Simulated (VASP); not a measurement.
# LaGaO3 (R-3c) in VASP: single point with PBEsol

Aim: the single point of LaGaO3 with PBEsol.

Program: VASP 6.6.1. These are calculated values, not measurements. Logs are shortened: lines on timing, memory, paths and dates and some standing lists are left out, and cuts for length are marked.

## (1) The cell of the first run

Symmetry: R-3c, No. 167, trigonal system. The conventional cell has a = 5.538 Å, b = 5.538 Å, c = 13.421 Å, α = 90.00°, β = 90.00°, γ = 120.00°. Within 2.6 Å of Ga (site symmetry -3) lie 6 O at 1.97 Å. Within 2.6 Å of O (site symmetry 2) lie 2 Ga at 1.97 Å and 1 La at 2.47 Å. La (site symmetry 32) has 12 O at 2.47 to 3.07 Å and 8 Ga at 3.36 to 3.39 Å within 3.4 Å.

## (2) Single point, PBEsol

Contents of POSCAR:

```
LaGaO3
1.0
    2.7690230000      1.5986990000      4.4736790000
   -2.7690230000      1.5986990000      4.4736790000
    0.0000000000     -3.1973870000      4.4736790000
Ga O La
2 6 2
Direct
    0.0000000000      0.0000000000      0.0000000000
    0.5000000000      0.5000000000      0.5000000000
    0.8048000000      0.6952000000      0.2500000000
    0.2500000000      0.8048000000      0.6952000000
    0.6952000000      0.2500000000      0.8048000000
    0.1952000000      0.3048000000      0.7500000000
    0.7500000000      0.1952000000      0.3048000000
    0.3048000000      0.7500000000      0.1952000000
    0.2500000000      0.2500000000      0.2500000000
    0.7500000000      0.7500000000      0.7500000000
```

Contents of INCAR.step1:

```
ALGO     = Normal         # electronic algorithm
EDIFF    = 1E-7           # SCF threshold, eV
ENCUT    = 520            # plane-wave cutoff, eV
GGA      = PS             # functional
ISIF     = 2              # what is computed and relaxed
ISMEAR   = -1             # smearing method
LASPH    = T              # aspherical terms in the spheres
LCHARG   = T              # write CHGCAR
LMAXMIX  = 6              # l up to which the mixer works
LREAL    = F              # projectors in reciprocal space
LWAVE    = F              # write WAVECAR
NBANDS   = 53             # bands
NELM     = 80             # most SCF steps
PREC     = Accurate       # precision mode
SIGMA    = 0.1            # smearing width, eV
```

Contents of KPOINTS.step1:

```
k-points
0
Gamma
  6 6 6
```

Contents of INCAR.step2:

```
ALGO     = Normal         # electronic algorithm
EDIFF    = 1E-7           # SCF threshold, eV
ENCUT    = 520            # plane-wave cutoff, eV
GGA      = PS             # functional
ICHARG   = 11             # starting density
ISIF     = 2              # what is computed and relaxed
ISMEAR   = -5             # smearing method
LASPH    = T              # aspherical terms in the spheres
LCHARG   = F              # write CHGCAR
LMAXMIX  = 6              # l up to which the mixer works
LORBIT   = 11             # projections on sites
LREAL    = F              # projectors in reciprocal space
LWAVE    = F              # write WAVECAR
NEDOS    = 2001           # points of the DOS
NELM     = 80             # most SCF steps
PREC     = Accurate       # precision mode
SIGMA    = 0.1            # smearing width, eV
```

Contents of KPOINTS.step2:

```
k-points
0
Gamma
  9 9 9
```

Potentials or basis: VASP PAW PBE potentials, release 64 (Ga_d, O, La).

Launch:

```sh
cat potpaw_PBE.64/Ga_d/POTCAR potpaw_PBE.64/O/POTCAR potpaw_PBE.64/La/POTCAR > POTCAR
cp INCAR.step1 INCAR
cp KPOINTS.step1 KPOINTS
mpirun -np 1 vasp_std > vasp.out
cp INCAR.step2 INCAR
cp KPOINTS.step2 KPOINTS
mpirun -np 1 vasp_std > vasp.out
```

OUTCAR:

```text
EDIFF = 1E-7
   ENCUT = 520
   GGA = PS
   ICHARG = 11
   ISIF = 2
   ISMEAR = -5
   LASPH = T
   LORBIT = 11
   LREAL = F
   NELM = 80
   PREC = Accurate

 ion  position               nearest neighbor table
   1  0.000  0.000  0.000-   4 1.97   7 1.97   5 1.97   8 1.97   3 1.97   6 1.97
   2  0.500  0.500  0.500-   5 1.97   8 1.97   7 1.97   4 1.97   3 1.97   6 1.97
   3  0.805  0.695  0.250-   1 1.97   2 1.97   9 2.47  10 2.77  10 2.77
   4  0.250  0.805  0.695-   1 1.97   2 1.97   9 2.47  10 2.77  10 2.77
   5  0.695  0.250  0.805-   2 1.97   1 1.97   9 2.47  10 2.77  10 2.77
   6  0.195  0.305  0.750-   1 1.97   2 1.97  10 2.47   9 2.77   9 2.77
   7  0.750  0.195  0.305-   1 1.97   2 1.97  10 2.47   9 2.77   9 2.77
   8  0.305  0.750  0.195-   2 1.97   1 1.97  10 2.47   9 2.77   9 2.77
   9  0.250  0.250  0.250-   4 2.47   5 2.47   3 2.47   6 2.77   6 2.77   7 2.77   8 2.77   8 2.77
                             7 2.77
  10  0.750  0.750  0.750-   7 2.47   8 2.47   6 2.47   3 2.77   3 2.77   5 2.77   4 2.77   5 2.77
                             4 2.77

  LATTYP: Found a trigonal (rhomboedric) cell.
 ALAT       =     5.4988299357
 COS(alpha) =     0.4928428587

  Lattice vectors:

 A1 = (   2.7690230000,   1.5986990000,   4.4736790000)
 A2 = (  -2.7690230000,   1.5986990000,   4.4736790000)
 A3 = (   0.0000000000,  -3.1973870000,   4.4736790000)

Analysis of symmetry for initial positions (statically):
=====================================================================
 Subroutine PRICEL returns:
 Original cell was already a primitive cell.

 Routine SETGRP: Setting up the symmetry group for a
 trigonal (rhombohedral) supercell.

 Subroutine GETGRP returns: Found 12 space group operations
 (whereof  6 operations were pure point group operations)
 out of a pool of 12 trial point group operations.

The static configuration has the point symmetry S_6 .
 The point group associated with its full space group is D_3d.

Analysis of symmetry for dynamics (positions and initial velocities):
=====================================================================
 Subroutine PRICEL returns:
 Original cell was already a primitive cell.

 Routine SETGRP: Setting up the symmetry group for a
 trigonal (rhombohedral) supercell.

 Subroutine GETGRP returns: Found 12 space group operations
 (whereof  6 operations were pure point group operations)
 out of a pool of 12 trial point group operations.

The dynamic configuration has the point symmetry S_6 .
 The point group associated with its full space group is D_3d.

 Subroutine INISYM returns: Found 12 space group operations
 (whereof  6 operations are pure point group operations),
 and found     1 'primitive' translations

----------------------------------------------------------------------------------------

                                     Primitive cell

  volume of cell :     118.8251

  direct lattice vectors                    reciprocal lattice vectors
     2.769023000  1.598699000  4.473679000     0.180569103  0.104251675  0.074509805
    -2.769023000  1.598699000  4.473679000    -0.180569103  0.104251675  0.074509805
     0.000000000 -3.197387000  4.473679000     0.000000000 -0.208503350  0.074510062

  length of vectors
     5.498829936  5.498829936  5.498826004     0.221416630  0.221416630  0.221416793

  position of ions in fractional coordinates (direct lattice)
     0.000000000  0.000000000  0.000000000
     0.500000000  0.500000000  0.500000000
     0.804800000  0.695200000  0.250000000
     0.250000000  0.804800000  0.695200000
     0.695200000  0.250000000  0.804800000
     0.195200000  0.304800000  0.750000000
     0.750000000  0.195200000  0.304800000
     0.304800000  0.750000000  0.195200000
     0.250000000  0.250000000  0.250000000
     0.750000000  0.750000000  0.750000000

  ion indices of the primitive-cell ions
   primitive index   ion index
                 1           1
                 2           2
                 3           3
                 4           4
                 5           5
                 6           6
                 7           7
                 8           8
                 9           9
                10          10

----------------------------------------------------------------------------------------

 KPOINTS: k-points

Automatic generation of k-mesh.
 Grid dimensions read from file:
 generate k-points for:    9    9    9

 Generating k-lattice:

  Cartesian coordinates                     Fractional coordinates (reciprocal lattice)
     0.020063234  0.011583519  0.008278867     0.111111111  0.000000000  0.000000000
    -0.020063234  0.011583519  0.008278867     0.000000000  0.111111111  0.000000000
     0.000000000 -0.023167039  0.008278896     0.000000000  0.000000000  0.111111111

  Length of vectors
     0.024601848  0.024601848  0.024601866

  Shift w.r.t. Gamma in fractional coordinates (k-lattice)
     0.000000000  0.000000000  0.000000000

 TETIRR: Found    369 inequivalent tetrahedra from     4374

 Subroutine IBZKPT returns following result:
 ===========================================

 Found     85 irreducible k-points:

 Following reciprocal coordinates:
            Coordinates               Weight
  0.000000  0.000000  0.000000      1.000000
  0.111111  0.000000  0.000000      6.000000
  0.222222  0.000000  0.000000      6.000000
  0.333333  0.000000  0.000000      6.000000
  0.444444  0.000000  0.000000      6.000000
  0.111111  0.111111  0.000000      6.000000
[... 16 lines left out ...]
 -0.333333  0.333333  0.000000      6.000000
  0.444444  0.444444  0.000000      6.000000
 [... further k-points ...]
   k-points           NKPTS =     85   k-points in BZ     NKDIM =     85   number of bands    NBANDS=     50
   number of dos      NEDOS =   2001   number of ions     NIONS =     10
   total plane-waves  NPLWV =  74088
   dimension x,y,z NGX =    42 NGY =   42 NGZ =   42
   dimension x,y,z NGXF=    84 NGYF=   84 NGZF=   84
   ions per type =               2   6   2
   NGX,Y,Z   is equivalent  to a cutoff of  12.70, 12.70, 12.70 a.u.
   NGXF,Y,Z  is equivalent  to a cutoff of  25.40, 25.40, 25.40 a.u.
 SYSTEM =  unknown system
   PREC   = accura    normal or accurate (medium, high low for compatibility)
   ISTART =      0    job   : 0-new  1-cont  2-samecut
   ICHARG =     11    charge: 1-file 2-atom 10-const
   ISPIN  =      1    spin polarized calculation?
   LNONCOLLINEAR =      F non collinear calculations
   LSORBIT =      F    spin-orbit coupling
   LASPH  =      T    aspherical Exc in radial PAW
   ENCUT  =  520.0 eV  38.22 Ry    6.18 a.u.  10.22 10.22 10.22*2*pi/ulx,y,z
   NELM   =     80;   NELMIN=  2; NELMDL=  0     # of ELM steps
   EDIFF  = 0.1E-06   stopping-criterion for ELM
   LREAL  =      F    real-space projection
   EDIFFG = 0.1E-05   stopping-criterion for IOM
   NSW    =      0    number of steps for IOM
   IBRION =     -1    ionic relax: 0-MD 1-quasi-New 2-CG
   NFREE  =      0    steps in history (QN), initial steepest desc. (CG)
   ISIF   =      2    stress and relaxation
   ISYM   =      2    0-nonsym 1-usesym 2-fastsym
   POTIM  = 0.5000    time-step for ionic-motion
   TEBEG  =    0.0;   TEEND  =   0.0 temperature during run
   PSTRESS=    0.0 pullay stress
   NELECT =      84.0000    total number of electrons
   NUPDOWN=      -1.0000    fix difference up-down
   EMIN   =  10.00;   EMAX   =-10.00  energy-range for DOS
   EFERMI =   0.00;   METHOD = LEGACY
   ISMEAR =    -5;   SIGMA  =   0.10  broadening in eV -4-tet -1-fermi 0-gaus
   EFERMI_NEDOS =   21; number of points for ismear=-14 and -15
   IALGO  =     38    algorithm
   IMIX   =      4    mixing-type and parameters
     AMIX     =   0.40;   BMIX     =  1.00
     AMIX_MAG =   1.60;   BMIX_MAG =  1.00
  volume/ion in A,a.u.               =      11.88        80.19
  Fermi-wavevector in a.u.,A,eV,Ry     =   1.458361  2.755903 28.937113  2.126818
  Thomas-Fermi vector in A             =   2.575055
   LORBIT       =     11    0 simple, 1 ext, 2 COOP (PROOUT), +10 PAW based schemes
   GGA     = PS    functional components
   LHFCALC =     F    Hartree Fock is set to
   AEXX    =    0.0000 exact exchange contribution
   IVDW    =     0    specifies the selected vdW correction
   LEPSILON=     F    determine dielectric tensor
   LRPA    =     F    only Hartree local field effects (RPA)
 non-spin polarized calculation
 Fermi weights with tetrahedron method with Bloechl corrections
  energy-cutoff  :      520.00
  volume of cell :      118.83
 maximum number of plane-waves:      3220
 NGX is ok and might be reduce to    42

 number of electron      84.0000024 magnetization

 Free energy of the ion-electron system (eV)
  ---------------------------------------------------
  ext. energy  EPLUGINS =         0.00000000
  ---------------------------------------------------
  free energy    TOTEN  =       -76.25932302 eV

  energy without entropy =      -76.25932302  energy(sigma->0) =      -76.25932302

 E-fermi :   6.5542     XC(G=0): -12.0209

 val. band max:        6.5485205391   @ k =  -0.3333   0.3333   0.0000
 cond. band min:      10.1308719756   @ k =   0.0000   0.0000   0.0000
 fundamental gap:      3.5823514365
 Fermi energy:         6.5542355083

 k-point     1 :       0.0000    0.0000    0.0000
  band No.  band energies     occupation
      1     -23.6665      2.00000
      2     -23.4876      2.00000
      3     -11.1495      2.00000
      4     -10.1421      2.00000
      5     -10.1421      2.00000
      6     -10.0734      2.00000
[... 42 lines left out ...]
     49      11.3509      0.00000
     50      11.4119      0.00000
[... 1217 lines left out ...]
     49      11.4205      0.00000
     50      11.4637      0.00000

 [... further k-points ...]
[... 5 lines left out ...]
  --------------------------------------------------------------------------------------
  -------------------------------------------------------------------------------------
  Total       -2.7103152     -2.7103124     -2.7912546      0.0000000     -0.0000023      0.0000000
  in kB      -36.5445020    -36.5444636    -37.6358467      0.0000000     -0.0000308      0.0000000
  external PRESSURE =     -36.9082708 kB  Pullay stress =       0.0000000 kB

 VOLUME and BASIS-vectors are now :
 -----------------------------------------------------------------------------
  energy-cutoff  :      520.00
  volume of cell :      118.83
      direct lattice vectors                 reciprocal lattice vectors
     2.769023000  1.598699000  4.473679000     0.180569103  0.104251675  0.074509805
    -2.769023000  1.598699000  4.473679000    -0.180569103  0.104251675  0.074509805
     0.000000000 -3.197387000  4.473679000     0.000000000 -0.208503350  0.074510062

 POSITION                                       TOTAL-FORCE (eV/Angst)
 -----------------------------------------------------------------------------------
      0.00000      0.00000      0.00000         0.000000      0.000000     -0.000000
      0.00000      0.00001      6.71052         0.000000      0.000000     -0.000000
      0.30348      1.59870      7.82894         0.255130      0.000000      0.000000
     -1.53625     -0.53652      7.82894        -0.127565      0.220949     -0.000000
      1.23277     -1.06217      7.82894        -0.127565     -0.220949     -0.000000
     -0.30348     -1.59869      5.59210        -0.255130      0.000000     -0.000000
      1.53625      0.53653      5.59210         0.127565     -0.220949     -0.000000
     -1.23277      1.06218      5.59210         0.127565      0.220949     -0.000000
      0.00000      0.00000      3.35526         0.000000      0.000000     -0.000000
      0.00000      0.00001     10.06578         0.000000     -0.000000     -0.000000
 -----------------------------------------------------------------------------------
    total drift:                                0.000000      0.000000      0.000000

  FREE ENERGIE OF THE ION-ELECTRON SYSTEM (eV)
  ---------------------------------------------------
  free  energy   TOTEN  =       -76.2593230200 eV

  energy  without entropy=      -76.2593230200  energy(sigma->0) =      -76.25932302

 total charge

# of ion       s       p       d       f       tot
--------------------------------------------------
    1        0.665   0.767  10.294   0.000  11.727
    2        0.665   0.767  10.294   0.000  11.727
    3        1.552   3.467   0.000   0.000   5.019
    4        1.552   3.467   0.000   0.000   5.019
    5        1.552   3.467   0.000   0.000   5.019
    6        1.552   3.467   0.000   0.000   5.019
    7        1.552   3.467   0.000   0.000   5.019
    8        1.552   3.467   0.000   0.000   5.019
    9        2.022   5.680   0.562   0.201   8.465
   10        2.022   5.680   0.562   0.201   8.465
--------------------------------------------------
tot         14.689  33.694  21.713   0.401  70.498
```

Run time: 9.8 min. Hardware: 1 thread of AMD EPYC 9R45 (Zen 5), shared host; peak memory 0.54 GiB.

What came out:

* Valence electrons inside the program's atomic spheres: Ga 11.73; O 5.02; La 8.46

Caveat: the PAW data sets were made with another functional, which shifts forces and pressure a little; spin-orbit coupling is left out, which moves the levels of the heavy elements.
